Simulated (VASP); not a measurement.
# AgPt₃: relaxed cell and band gap, by functional

AgPt₃, Pm-3m (no. 221), 4 atoms in the cell.

| Functional | Volume (Å³/atom) | Change from the starting volume (fraction) | Gap, path and mesh (eV) | Time (s) |
|---|---|---|---|---|
| AM05 | 15.17 | 0.023 | 0.00 | 110 |
| BLYP | 17.10 | 0.153 | 0.00 | 283 |

## Input of the first row

INCAR.step1:
```
SYSTEM = AgPt3
PREC = Accurate ; ENCUT = 600
EDIFF = 1E-7 ; ISMEAR = 1
SIGMA = 0.1 ; LREAL = .False.
LASPH = .True. ; GGA_COMPAT = .False.
ALGO = Normal ; NELM = 150
ISIF = 3 ; LWAVE = .False.
LCHARG = .False. ; GGA = AM
IBRION = 2 ; EDIFFG = -0.005
NSW = 60 ; KPAR = 2
```

INCAR.step2, as INCAR.step1 but for:
```
- NSW = 60
+ NSW = 40
```

INCAR.step3, as INCAR.step2 but for:
```
- ISIF = 3
- IBRION = 2
- EDIFFG = -0.005
- NSW = 40
+ ISIF = 2
+ NBANDS = 28
```

KPOINTS:
```
k-points
0
Gamma
  7 7 7
```

KPOINTS_OPT:
```
path GXMGRX,MR
8
line-mode
reciprocal
 0.0000000000  0.0000000000  0.0000000000  G
 0.0000000000  0.5000000000  0.0000000000  X

 0.0000000000  0.5000000000  0.0000000000  X
 0.5000000000  0.5000000000  0.0000000000  M

 0.5000000000  0.5000000000  0.0000000000  M
 0.0000000000  0.0000000000  0.0000000000  G

 0.0000000000  0.0000000000  0.0000000000  G
 0.5000000000  0.5000000000  0.5000000000  R

 0.5000000000  0.5000000000  0.5000000000  R
 0.0000000000  0.5000000000  0.0000000000  X

 0.5000000000  0.5000000000  0.0000000000  M
 0.5000000000  0.5000000000  0.5000000000  R
```

POSCAR.step1:
```
AgPt3
1.0
    3.9000000000      0.0000000000      0.0000000000
    0.0000000000      3.9000000000      0.0000000000
    0.0000000000      0.0000000000      3.9000000000
Pt Ag
3 1
Direct
    0.5000000000      0.5000000000      0.0000000000
    0.5000000000      0.0000000000      0.5000000000
    0.0000000000      0.5000000000      0.5000000000
    0.0000000000      0.0000000000      0.0000000000
```

Commands (each step's output is kept before the next begins):
```
cat potpaw_PBE.64/Pt/POTCAR potpaw_PBE.64/Ag/POTCAR > POTCAR
cp INCAR.step1 INCAR
cp POSCAR.step1 POSCAR
mpirun -np 2 vasp_std > vasp.out
cp CONTCAR POSCAR
rm WAVECAR CHG
cp INCAR.step2 INCAR
mpirun -np 2 vasp_std > vasp.out
cp CONTCAR POSCAR
rm WAVECAR CHG
cp INCAR.step3 INCAR
mpirun -np 2 vasp_std > vasp.out
```

Changes of the last row against the first:
```
(all steps)
- GGA = AM
+ GGA = B5
+ ALDAX = 1.0
+ AGGAX = 1.0
+ AGGAC = 1.0
+ ALDAC = 0.0
```

VASP 6.6.1 took 110 s on 2 cores (AMD EPYC 7R43 (Zen 3)), a shared host.
